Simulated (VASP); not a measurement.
## VOs: single point with r2SCAN

VOs:

```xyz
2
Lattice="3.0902 0.0000 0.0000 0.0000 3.0902 0.0000 0.0000 0.0000 3.0902" Properties=species:S:1:pos:R:3 pbc="T T T"
V     0.0000    0.0000    0.0000
Os    1.5451    1.5451    1.5451
```

```yaml
Program: VASP 6.6.1
Task: single point
Functional: r2SCAN
Potentials_or_basis: VASP PAW PBE potentials, release 64 (V_sv, Os)
Cutoff: 520 eV
k_mesh: 8 × 8 × 8
Occupations: methfessel-paxton, width 0.1 eV
Spin: collinear spin, ferromagnetic start
Starting_moments: "[2.0, 0.0] μB"
```

The pressure is -21.7 GPa, the net moment is 0.00 μB per cell and the valence electrons inside the program's atomic spheres are V 11.44; Os 7.22.

Levels at points of the mesh, in eV from the Fermi level:
Spin up:
| k point | band 8 | band 9 | band 10 | band 11 | band 12 | band 13 |
| --- | --- | --- | --- | --- | --- | --- |
| (0.00, 0.00, 0.00) | -2.15 | -2.15 | -2.15 | 0.84 | 0.84 | 2.20 |
| (0.50, 0.00, 0.00) | -2.41 | -2.41 | -1.66 | -0.77 | -0.58 | -0.58 |
| (0.50, 0.50, 0.00) | -3.93 | -0.04 | -0.04 | 0.32 | 0.76 | 0.94 |
| (0.50, 0.50, 0.50) | -2.44 | -2.44 | -2.44 | 0.87 | 0.87 | 1.52 |
Spin down:
| k point | band 6 | band 7 | band 8 | band 9 | band 10 | band 11 | band 12 | band 13 | band 14 | band 15 |
| --- | --- | --- | --- | --- | --- | --- | --- | --- | --- | --- |
| (0.00, 0.00, 0.00) | -5.82 | -5.82 | -2.15 | -2.15 | -2.15 | 0.84 | 0.84 | 2.20 | 2.20 | 2.20 |
| (0.50, 0.00, 0.00) | -4.35 | -4.15 | -2.41 | -2.41 | -1.66 | -0.77 | -0.58 | -0.58 | 0.45 | 1.49 |
| (0.50, 0.50, 0.00) | -6.17 | -3.93 | -3.93 | -0.04 | -0.04 | 0.32 | 0.76 | 0.94 | 1.46 | 2.69 |
| (0.50, 0.50, 0.50) | -4.67 | -4.67 | -2.44 | -2.44 | -2.44 | 0.87 | 0.87 | 1.52 | 1.52 | 6.74 |

Run time: 81 s on 1 thread of Intel(R) Xeon(R) 6975P-C (Granite Rapids), on a shared host, peak memory 0.18 GiB.

Caveat: the cell stands under tension; the moments typed at the start vanished in this run; the PAW data sets were made with another functional, which shifts forces and pressure a little; spin-orbit coupling is left out, which moves the levels of the heavy elements.
